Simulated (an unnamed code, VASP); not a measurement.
# Cross-check of AlClO between VASP and the unnamed code, part 2 of 2

Aim: how closely do two programs agree when they are given the same cell, functional and k mesh? Of the first pair: The structure shown is the start of the unnamed-code relaxation below; VASP solves that cell, so the two are compared at the walk's first step.

VASP 6.6.1 and the unnamed code.

So far: Set-up; the unnamed code: relaxation, PBE; VASP: single point, PBE, start cell, pair 1.

## 3. VASP: single point, PBE, start cell, pair 1 (continued)

Level of this step: PBE; plane waves and PAW (Cl, Al, O) (VASP).

Numbers of over 12 decimals in the logs are rounded to 6 here.

From OUTCAR (step 3):

```text
ion  position               nearest neighbor table
   1  0.000  0.500  0.357-   2 2.22   2 2.22
   2  0.000  0.000  0.300-   3 1.82   3 1.82   1 2.22   1 2.22
   3  0.500  0.000  0.296-   2 1.82   2 1.82

  LATTYP: Found a simple orthorhombic cell.
 ALAT       =     3.1911000000
 B/A-ratio  =     1.1363636364
 C/A-ratio  =     8.4875159036

 Subroutine GETGRP returns: Found  4 space group operations
 (whereof  4 operations were pure point group operations)

The static configuration has the point symmetry C_2v.

 Found     16 irreducible k-points:

   k-points           NKPTS =     16   k-points in BZ     NKDIM =     16   number of bands    NBANDS=     14

   dimension x,y,z NGX =    28 NGY =   24 NGZ =  210
   dimension x,y,z NGXF=    56 NGYF=   48 NGZF=  420

   ENCUT  =  520.0 eV  38.22 Ry    6.18 a.u.   6.74  5.93 50.36*2*pi/ulx,y,z

   NELECT =      16.0000    total number of electrons

 k-points in reciprocal lattice and weights: Automatic mesh
   0.00000000  0.00000000  0.00000000       0.024
   0.16666667  0.00000000  0.00000000       0.048
   0.33333333  0.00000000  0.00000000       0.048
   0.50000000  0.00000000  0.00000000       0.024
   0.00000000  0.14285714  0.00000000       0.048
   0.16666667  0.14285714  0.00000000       0.095
   0.33333333  0.14285714  0.00000000       0.095
   0.50000000  0.14285714  0.00000000       0.048
   0.00000000  0.28571429  0.00000000       0.048
[...]
0.33333333  0.42857143  0.00000000       0.095
   0.50000000  0.42857143  0.00000000       0.048

 dipolmoment           0.000000      0.000000      0.115981 electrons x Angstroem

 average (electrostatic) potential at core
       1 -99.1256       2 -84.1034       3 -77.9794

 E-fermi :  -3.5230

 k-point     1 :       0.0000    0.0000    0.0000
  band No.  band energies     occupation
    ...
      4      -8.4731      2.00000
      5      -6.6575      2.00000
      6      -6.4266      2.00000
      7      -5.5012      2.00000
      8      -4.5661      2.00000
      9      -2.4799      0.00000
     10       0.2499      0.00000
     11       0.7879      0.00000
     12       1.6467      0.00000
     13       1.9127      0.00000
    ...

 k-point     2 :       0.1667    0.0000    0.0000
  band No.  band energies     occupation
    ...
      4      -7.8194      2.00000
      5      -6.5658      2.00000
      6      -6.4149      2.00000
      7      -5.6834      2.00000
      8      -4.6358      2.00000
      9      -2.2321      0.00000
     10       0.5702      0.00000
     11       1.1068      0.00000
     12       1.9426      0.00000
     13       2.1594      0.00000
    ...

 k-point     3 :       0.3333    0.0000    0.0000
  band No.  band energies     occupation
    ...
      4      -7.6157      2.00000
      5      -6.8412      2.00000
      6      -6.3498      2.00000
      7      -5.2645      2.00000
      8      -4.8111      2.00000
      9      -1.9149      0.00000
     10       1.4538      0.00000
     11       2.0309      0.00000
     12       2.6490      0.00000
     13       2.8694      0.00000
    ...

  Total       -7.8972919      4.9610463      1.3081864      0.0000000      0.0000000      0.0000000
  in kB      -40.3710091     25.3609020      6.6874577      0.0000000      0.0000000      0.0000000
  external PRESSURE =      -2.7742165 kB  Pullay stress =       0.0000000 kB

  energy-cutoff  :      520.00
  volume of cell :      313.41
      direct lattice vectors                 reciprocal lattice vectors
     3.626250000  0.000000000  0.000000000     0.275766977  0.000000000  0.000000000
     0.000000000  3.191100000  0.000000000     0.000000000  0.313371565  0.000000000
     0.000000000  0.000000000 27.084512000     0.000000000  0.000000000  0.036921470

 POSITION                                       TOTAL-FORCE (eV/Angst)
 -----------------------------------------------------------------------------------
      0.00000      1.59555      9.67028         0.000000      0.000000      0.709911
      0.00000      0.00000      8.13159         0.000000      0.000000      1.660217
      1.81313      0.00000      8.02802         0.000000      0.000000     -2.370127
 -----------------------------------------------------------------------------------
    total drift:                                0.000000      0.000000     -0.000020

  FREE ENERGIE OF THE ION-ELECTRON SYSTEM (eV)
  ---------------------------------------------------
  free  energy   TOTEN  =       -15.1789411427 eV

  energy  without entropy=      -15.1789411426  energy(sigma->0) =      -15.17894114

 vacuum level on the upper side and lower side of the slab         2.251         0.437

 total charge
# of ion       s       p       d       tot
------------------------------------------
    1        1.605   3.593   0.000   5.197
    2        0.333   0.360   0.000   0.693
    3        1.554   3.473   0.000   5.027
--------------------------------------------------
tot          3.492   7.426   0.000  10.918

[... 3 further parts left out ...]
```

The gap is read on the k-mesh alone, so it is an upper bound where the band edges lie off the mesh.

## 4. Comparison

Known differences besides the potentials themselves: the unnamed code cuts the interaction across the vacuum, VASP repeats the sheet with a dipole correction (LDIPOL); the cutoff is 420 eV in the unnamed code and 520 eV in VASP. Total energies have different zeros and are not compared.

Forces (eV/Å; atoms numbered as in POSCAR):

| atom | unnamed code x, y, z | VASP x, y, z |
| --- | --- | --- |
| Cl1 | 0.000, 0.000, 0.733 | 0.000, 0.000, 0.710 |
| Al2 | 0.000, 0.000, 1.630 | 0.000, 0.000, 1.660 |
| O3 | 0.000, 0.000, -2.363 | 0.000, 0.000, -2.370 |

The forces differ by 13 meV/Å r.m.s., which is 1.3 % of the r.m.s. force of 0.993 eV/Å (both taken over all components). Where the cell holds vacuum, a pressure given here is an average over it and none of the material.

## 5. The unnamed code: relaxation, PBE

This run makes the geometry at which the two programs are then compared.

The structure compared here is the end of the unnamed-code relaxation.

This is the run of step 2 again, met here at its other cell.

## 6. VASP: single point, PBE, relaxed cell, pair 2

The same cell, functional, mesh and smearing now go to VASP, with its own data sets.

File INCAR:

```
SYSTEM = AlClO
PREC = Accurate
ENCUT = 520
EDIFF = 1E-06
NELM = 120
ISMEAR = -1
SIGMA = 0.05
LREAL = .FALSE.
ALGO = Normal
GGA = PE
NBANDS = 14
LORBIT = 11
LWAVE = .FALSE.
LCHARG = .FALSE.
ISIF = 2
LDIPOL = .TRUE.
IDIPOL = 3
DIPOL = 0.5 0.5 0.318
LVHAR = .TRUE.
LASPH = .TRUE.
GGA_COMPAT = .FALSE.
EFERMI = MIDGAP
NELMDL = -8
KPAR = 2
```

File POSCAR:

```
AlClO
1.0
    3.1639148553      0.0000000000      0.0000000000
    0.0000000000      3.5557837402      0.0000000000
    0.0000000000      0.0000000000     27.0845121041
Cl Al O
1 1 1
Direct
    0.0000000000      0.5000000000      0.3625036914
    0.0000000000      0.0000000000      0.3075724541
    0.5000000000      0.0000000000      0.2836012754
```

File KPOINTS:

```
Automatic mesh
0
Gamma
6 7 1
0 0 0
```

PAW data sets: Cl, Al and O (PBE family, release 64).

The run is started by

```bash
$ mpirun -np 2 vasp_std
```

Log:

```text
[... set-up lines as in an earlier step ...]
 entering main loop
       N       E                     dE             d eps       ncg     rms          rms(c)
DAV:   1     0.152212252856E+03    0.15221E+03   -0.50057E+03   464   0.782E+02
DAV:   2     0.365145816929E+01   -0.14856E+03   -0.13550E+03   860   0.162E+02
DAV:   3    -0.190414239579E+02   -0.22693E+02   -0.22563E+02   586   0.900E+01
DAV:   4    -0.195895105913E+02   -0.54809E+00   -0.54766E+00   574   0.165E+01
[...]
DAV:  24    -0.166598639309E+02   -0.41068E-05   -0.10835E-07   422   0.151E-03    0.559E-04
DAV:  25    -0.166598658890E+02   -0.19581E-05   -0.44734E-08   434   0.117E-03    0.158E-04
DAV:  26    -0.166598667513E+02   -0.86226E-06   -0.24906E-08   404   0.715E-04
   1 F= -.16659867E+02 E0= -.16659867E+02  d E =-.938078E-20
```

Parts of OUTCAR (step 6):

```text
  Total        0.0615656     -0.0491924     -0.0496657      0.0000000      0.0000000      0.0000000
  in kB        0.3237187     -0.2586590     -0.2611477      0.0000000      0.0000000      0.0000000
  external PRESSURE =      -0.0653627 kB  Pullay stress =       0.0000000 kB

 POSITION                                       TOTAL-FORCE (eV/Angst)
 -----------------------------------------------------------------------------------
      0.00000      1.77789      9.81824         0.000000      0.000000     -0.010763
      0.00000      0.00000      8.33045         0.000000      0.000000      0.010685
      1.58196      0.00000      7.68120         0.000000      0.000000      0.000078
 -----------------------------------------------------------------------------------
    total drift:                                0.000000      0.000000     -0.000425

  FREE ENERGIE OF THE ION-ELECTRON SYSTEM (eV)
  ---------------------------------------------------
  free  energy   TOTEN  =       -16.6598667513 eV

  energy  without entropy=      -16.6598667513  energy(sigma->0) =      -16.65986675

[... 1 part as in an earlier step ...]

[... 2 further parts left out ...]
[key lines of the parts left out:]
E-fermi :  -3.7055
```

## 7. Differences

Compared:

| quantity | unnamed code | VASP | difference |
| --- | --- | --- | --- |
| gap on the k mesh (eV) | 4.360 | 4.386 | -0.025 |

The largest component of a force difference here is 11 meV/Å. A gap on the mesh is an upper bound, since the band edges may lie between its points. Where the cell holds vacuum, a pressure given here is an average over it and none of the material.

## 8. Results

```yaml
r_m_s_force_difference_single_point_pbe_start_cell_pair_1: 1.3 % of the r.m.s. force
difference_in_gap_on_the_k_mesh_single_point_pbe_relaxed_cell_pair_2: -0.025 eV
```

The r.m.s. force difference is 1.3 % of the r.m.s. force (single point, PBE, start cell, pair 1), within the 3 % picked in this series as the mark of a large difference. Such differences can come from data sets, numerical settings and the points named under the comparisons, not from the functional's error against experiment.

[Lines on the potential files, build, host, timing and source positions are cut from VASP's logs without a mark.]

[Logs are printed without paths, hosts, clocks, repeated set-up lines and the standing remarks that a program may print on its own settings, such as how far it seeks lower states.]

[Hosts, paths, dates, database ids (printed as entryN), source tags and the programs' standing remarks are cut or masked in the printed files.]

[VASP runs that did not converge can be left out without a line of their own.]
